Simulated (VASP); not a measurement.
# Ta2N: molecular dynamics

Aim: follow Ta2N in time and read averages from the run. The start is a computed cell from the Materials Project.

Main program and level: VASP 6.6.1; LDA; plane waves and PAW (Ta, N).

Most raw output is cut from this account.

## (1) The starting structure

Symmetry: P-3m1, No. 164, trigonal system. Conventional cell: a = 3.113 Å, b = 3.113 Å, c = 4.870 Å, α = 90.00°, β = 90.00°, γ = 120.00°. Nearest to Ta lie 3 N at 2.18 Å. Nearest to N lie 6 Ta at 2.18 Å. Farther neighbours and most contacts between anions are not listed.

## (2) Relax the host

The later steps need the crystal at this functional's own lattice; a raised cutoff keeps the stress reliable while the cell changes.

The input, INCAR:

```
SYSTEM = Ta2N
PREC = Accurate
ENCUT = 520
EDIFF = 1E-06
NELM = 120
ISMEAR = 0
SIGMA = 0.1
LREAL = .FALSE.
ALGO = Normal
GGA = CA
NBANDS = 13
LASPH = .TRUE.
LORBIT = 11
LWAVE = .FALSE.
LCHARG = .FALSE.
KPAR = 4
IBRION = 2
NSW = 40
ISIF = 3
EDIFFG = -0.02
POTIM = 0.4
```

The input, POSCAR:

```
Ta2N
1.0
    3.1128615060      0.0000000000      0.0000000000
   -1.5564307530      2.6958171426      0.0000000000
    0.0000000000      0.0000000000      4.8698410000
Ta N
2 1
Direct
    0.3333333333      0.6666666667      0.2547110000
    0.6666666667      0.3333333333      0.7452890000
    0.0000000000      0.0000000000      0.0000000000
```

The input, KPOINTS:

```
Automatic mesh
0
Gamma
7 7 4
0 0 0
```

PAW data sets: Ta and N (LDA family, release 64).

The run is started by

```console
> mpirun -np 4 vasp_std
```

Elapsed: 13 s, on 4 MPI ranks of AMD EPYC 9R45, shared host; peak memory 0.54 GiB; 38 s of CPU time.

This run has no spin polarisation. Its electron count is odd, so without a moment it is a metal by construction. The k-mesh is coarse for a metal. The data set Ta keeps the semicore shell frozen, which is cheaper and a little less accurate. The run keeps the 12 symmetry operations of its start, so it cannot find a distortion of lower symmetry.

Step by step:

```
step  energy less that of the first step (eV)  largest force (eV/Å)  pressure (GPa)  volume (Å³)
   1                                   0.0000                0.3928          -14.38        40.87
   2                                   0.3323                1.1743           40.26        35.35
   3                                  -0.0926                0.0062           -0.50        39.01
   4                                  -0.0927                0.0208            0.02        38.95
   5                                  -0.0926                0.0310            0.34        38.91
   6                                  -0.0938                0.0157            0.32        38.91
   7                                  -0.0938                0.0185            0.32        38.91
   8                                  -0.0938                0.0218           -0.50        39.01
   9                                  -0.0939                0.0200           -0.04        38.95
```

```csv
"conventional cell, symmetrised",before,after,change
a (Å),3.113,3.073,-1.3 %
b (Å),3.113,3.073,-1.3 %
c (Å),4.870,4.762,-2.2 %
volume (Å³/atom),13.62,12.98,-4.7 %
```

Final coordinates:

```
Ta N
1.0
     3.07327    0.00000    0.00000
    -1.53663    2.66153    0.00000
     0.00000    0.00000    4.76242
Ta N
2 1
Direct
  0.33333 0.66667 0.25387
  0.66667 0.33333 0.74613
  0.00000 0.00000 0.00000
```

This step gave:

```
electronic cycles       : 56
electrons               : 15
free energy (TOTEN)     : -37.80 eV
energy at zero smearing : -37.80 eV
Fermi energy            : 8.133 eV
metallic                : yes
```

The run ended after 9 ionic steps, 0.094 eV below its first step, once forces and stress met EDIFFG = -0.02.

## (3) Molecular dynamics

System of this step: Ta2N. Symmetry: P-3m1, No. 164, trigonal system. Conventional cell: a = 3.073 Å, b = 3.073 Å, c = 4.762 Å, α = 90.00°, β = 90.00°, γ = 120.00°. Nearest to Ta lie 3 N at 2.15 Å. Nearest to N lie 6 Ta at 2.15 Å. Farther neighbours and most contacts between anions are not listed.

Few k-points, a looser threshold and, at fixed cell, a modest cutoff make many steps affordable, at some cost in the accuracy of forces and more in that of pressure. The electronic smearing is set to the highest ionic temperature of the stage, and to no less than 300 K.

The input, INCAR:

```
SYSTEM = Ta2N
PREC = Normal
ENCUT = 340
EDIFF = 1E-04
NELM = 120
ISMEAR = -1
SIGMA = 0.0431
LREAL = Auto
ALGO = VeryFast
GGA = CA
NBANDS = 116
LASPH = .TRUE.
LWAVE = .FALSE.
LCHARG = .FALSE.
KPAR = 4
IBRION = 0
NSW = 150
POTIM = 1
TEBEG = 500
TEEND = 500
ISYM = 0
ISIF = 2
NELMIN = 4
MAXMIX = 40
NBLOCK = 1
RANDOM_SEED = 4888 0 0
NWRITE = 1
MDALGO = 5
CSVR_PERIOD = 20
```

The input, POSCAR:

```
Ta2N
1.0
   -4.6099049552      2.6615298668      4.7624170533
    4.6099049552     -2.6615298668      4.7624170533
    4.6099049550      7.9845896004    -14.2872511599
Ta N
24 12
Direct
    0.4602661455      0.2935994788      0.1666666667
    0.9602661455      0.7935994788      0.1666666667
    0.9602661455      0.2935994788      0.3333333333
    0.4602661455      0.7935994788      0.3333333333
    0.4602661455      0.2935994788      0.5000000000
    0.9602661455      0.7935994788      0.5000000000
    0.9602661455      0.2935994788      0.6666666667
    0.4602661455      0.7935994788      0.6666666667
    0.4602661454      0.2935994788      0.8333333333
    0.9602661455      0.7935994788      0.8333333333
    0.9602661455      0.2935994788      0.0000000000
    0.4602661455      0.7935994788      0.0000000000
    0.5397338546      0.7064005213      0.1666666667
    0.0397338546      0.2064005213      0.1666666667
    0.0397338546      0.7064005213      0.3333333333
    0.5397338546      0.2064005213      0.3333333333
    0.5397338546      0.7064005213      0.5000000000
    0.0397338546      0.2064005213      0.5000000000
    0.0397338545      0.7064005213      0.6666666667
    0.5397338546      0.2064005213      0.6666666667
    0.5397338546      0.7064005213      0.8333333333
    0.0397338546      0.2064005213      0.8333333333
    0.0397338546      0.7064005213      0.0000000000
    0.5397338545      0.2064005213      0.0000000000
    0.0000000000      0.0000000000      0.0000000000
    0.5000000000      0.5000000000      0.0000000000
    0.5000000000      0.0000000000      0.1666666667
    0.0000000000      0.5000000000      0.1666666667
    0.0000000000      0.0000000000      0.3333333333
    0.5000000000      0.5000000000      0.3333333333
    0.5000000000      0.0000000000      0.5000000000
    0.0000000000      0.5000000000      0.5000000000
    0.0000000000      0.0000000000      0.6666666667
    0.5000000000      0.5000000000      0.6666666667
    0.5000000000      0.0000000000      0.8333333333
    0.0000000000      0.5000000000      0.8333333333
```

The input, KPOINTS:

```
Automatic mesh
0
Gamma
2 2 2
0 0 0
```

The run is started by

```console
> mpirun -np 4 vasp_std
```

Wall time 35 min (4 MPI ranks); peak memory 2.1 GiB; 2.1 h of CPU time.

Rows from the run:

```csv
time (fs),T (K),potential (meV/atom)
1.0,466,0.0
11.0,406,19.6
21.0,473,29.3
31.0,391,24.2
41.0,354,55.2
51.0,328,73.3
61.0,414,71.2
71.0,313,87.5
80.0,381,83.2
90.0,376,77.1
100.0,489,70.1
110.0,502,64.3
120.0,429,62.5
130.0,411,59.4
140.0,503,57.4
150.0,523,55.3
```

Mean square displacement at the end: Ta 0.015 Å², N 0.011 Å².

Positions (Å) and forces (eV/Å) at 150.0 fs:

```xyz
36
Lattice="-4.610 2.662 4.762 4.610 -2.662 4.762 4.610 7.985 -14.287" Properties=species:S:1:pos:R:3:forces:R:3 pbc="T T T"
Ta   -0.060    1.815    1.179   -0.571    0.120   -0.056
Ta   -0.082    1.881    5.980    0.047   -0.877   -0.269
Ta   -1.667    4.506    1.162    2.116   -1.342    1.481
Ta    3.008    1.859    1.283    0.270   -0.667   -1.556
Ta    1.449    4.508   -3.585    0.798   -0.507    1.024
Ta    1.574    4.384    1.203   -0.353    0.815    0.552
Ta   -0.034    7.193   -3.433    0.114   -0.971   -1.044
Ta    4.563    4.431   -3.541    1.062   -0.109    0.181
Ta    3.002    7.158   -8.290    0.392   -0.089   -0.044
Ta    2.933    7.161   -3.530    1.104   -0.175   -0.599
Ta   -3.153    1.839    5.979    0.798   -0.601   -0.517
Ta    6.008    7.123   -8.248    1.156    0.838   -1.037
Ta    1.542    0.860    3.427    0.014   -0.133    1.401
Ta    1.556    0.815   -1.261    0.401    0.855    0.118
Ta    4.635    0.824   -1.144    0.846    0.047   -1.672
Ta    0.084    3.544   -1.180   -0.596   -0.053   -0.895
Ta    3.236    3.489   -1.217   -1.648    0.111   -0.760
Ta    3.190    3.490   -5.989   -0.216    0.272    0.539
Ta    6.294    3.473   -5.947   -0.753    0.193   -0.286
Ta    1.641    6.144   -5.882   -0.017    0.648   -1.323
Ta    4.639    6.190   -6.010    0.456   -0.327    0.986
Ta    4.660    6.136  -10.779    0.317    0.362   -0.994
Ta    3.181   -1.765    3.512   -1.022   -0.022    0.550
Ta    3.096    8.763  -10.817    0.577    0.760    0.343
N     0.017   10.617   -9.519   -0.743    0.626   -0.220
N     4.612    7.872   -9.601   -0.530    1.462    0.652
N     2.964    0.070    4.754    0.866   -0.994   -0.166
N    -1.537    2.682    4.684   -0.681   -0.421    1.168
N    -2.995    5.290   -0.028   -2.104    0.908   -0.616
N     1.542    2.637   -0.099    0.743   -0.128    1.226
N     4.602    2.673   -0.008    0.357   -0.183    0.923
N     4.728    2.641   -4.725   -1.054    0.247   -0.424
N    -1.390    7.944   -4.772   -1.640    0.292    0.534
N     3.181    5.278   -4.734   -1.205    0.436   -0.131
N     1.586    8.031   -9.573   -0.891   -0.525    0.628
N     6.055    5.396   -9.517    1.586   -0.869    0.302
```

Numbers from this step:

```yaml
electronic_cycles: 619
electrons: 180
mean_temperature_over_the_second_half: 453.6 K
mean_potential_energy_over_the_second_half: -12.51 eV/atom
```

Second half of the stage. Table of pair distribution g(r) by r; read off at these points:

```
r (Å)  Ta-Ta   Ta-N    N-N
 0.04      0      0      0
 0.21      0      0      0
 0.39      0      0      0
 0.56      0      0      0
 0.64      0      0      0
 0.81      0      0      0
 0.99      0      0      0
 1.16      0      0      0
 1.33      0      0      0
 1.50      0      0      0
 1.67      0      0      0
 1.84      0      0      0
 1.93      0  0.096      0
 2.10      0   7.66      0
 2.27      0   3.87      0
 2.44      0  0.086      0
 2.61      0      0      0
 2.79   1.78      0  0.102
 2.96   4.67      0   3.75
 3.04   6.49      0   8.87
 3.21   2.01      0   2.79
 3.39      0      0  0.166
 3.56      0  0.411      0
 3.73      0   2.20      0
 3.90      0   3.43      0
 4.07  0.689   1.17      0
 4.16  0.938  0.087      0
 4.33   1.46      0      0
 4.50  0.578  0.008      0
 4.67  0.365  0.761  0.763
 4.84  0.411   3.11  0.913
 5.01  0.722   2.56  0.006
 5.19   2.09  0.183   1.00
 5.27   2.89  0.001   2.35
 5.36   2.37      0   2.64
 5.44   2.01      0   1.33
 5.61   2.05  0.093   5.05
 5.70   2.20  0.629   5.27
 5.79   1.18   1.69   1.84
 5.96  0.231   1.38  0.367
```

Beyond half the shortest lattice vector, 3.6 Å, g(r) counts periodic images.

From every step, with the plain mean of all displacements taken off; figures from the saved frames alone differ a little. The mean square displacement by time:

```csv
time (fs),Ta (Å²),N (Å²)
5,2.0e-4,0.0021
10,7.0e-4,0.0064
15,0.0016,0.0093
20,0.0029,0.008
25,0.0045,0.0043
30,0.0062,0.0023
35,0.0079,0.0038
40,0.01,0.0079
45,0.0123,0.0111
50,0.0146,0.0109
55,0.0167,0.0088
60,0.0187,0.0084
65,0.0204,0.011
70,0.0218,0.0141
75,0.0229,0.0157
80,0.0237,0.0157
85,0.0241,0.0147
90,0.0243,0.0132
95,0.0241,0.0112
100,0.0237,0.0092
105,0.0232,0.0075
110,0.0227,0.0064
115,0.0221,0.0065
120,0.0214,0.0078
125,0.0206,0.0094
130,0.0196,0.0112
135,0.0185,0.0124
140,0.0173,0.0125
145,0.0162,0.0118
```

## (4) Results

```json
{"stage 1 (csvr, 500 to 500 K)": "mean temperature over the second half 454 K"}
```

Over the second half of the last stage the temperature averages 454 K, against a target of 500 K at its end. The stage lasts 149 fs, and over its second half the mean square displacements average 0.021 Å² for Ta and 0.011 Å² for N. In the last stage all atoms vibrate about fixed places. The run is short and the cell small, so averages carry sampling noise and a crystal can overheat past its melting point. Pair distances beyond half the cell's width count periodic images.

[Lines on the potential files, build, host, timing and source positions are cut from VASP's logs without a mark.]

[Logs are printed without paths, hosts, clocks, repeated set-up lines and the standing remarks that a program may print on its own settings, such as how far it seeks lower states.]

[Hosts, paths, dates, database ids (printed as entryN), source tags and the programs' standing remarks are cut or masked in the printed files.]

[Runs that stopped without an error message from VASP are left out.]
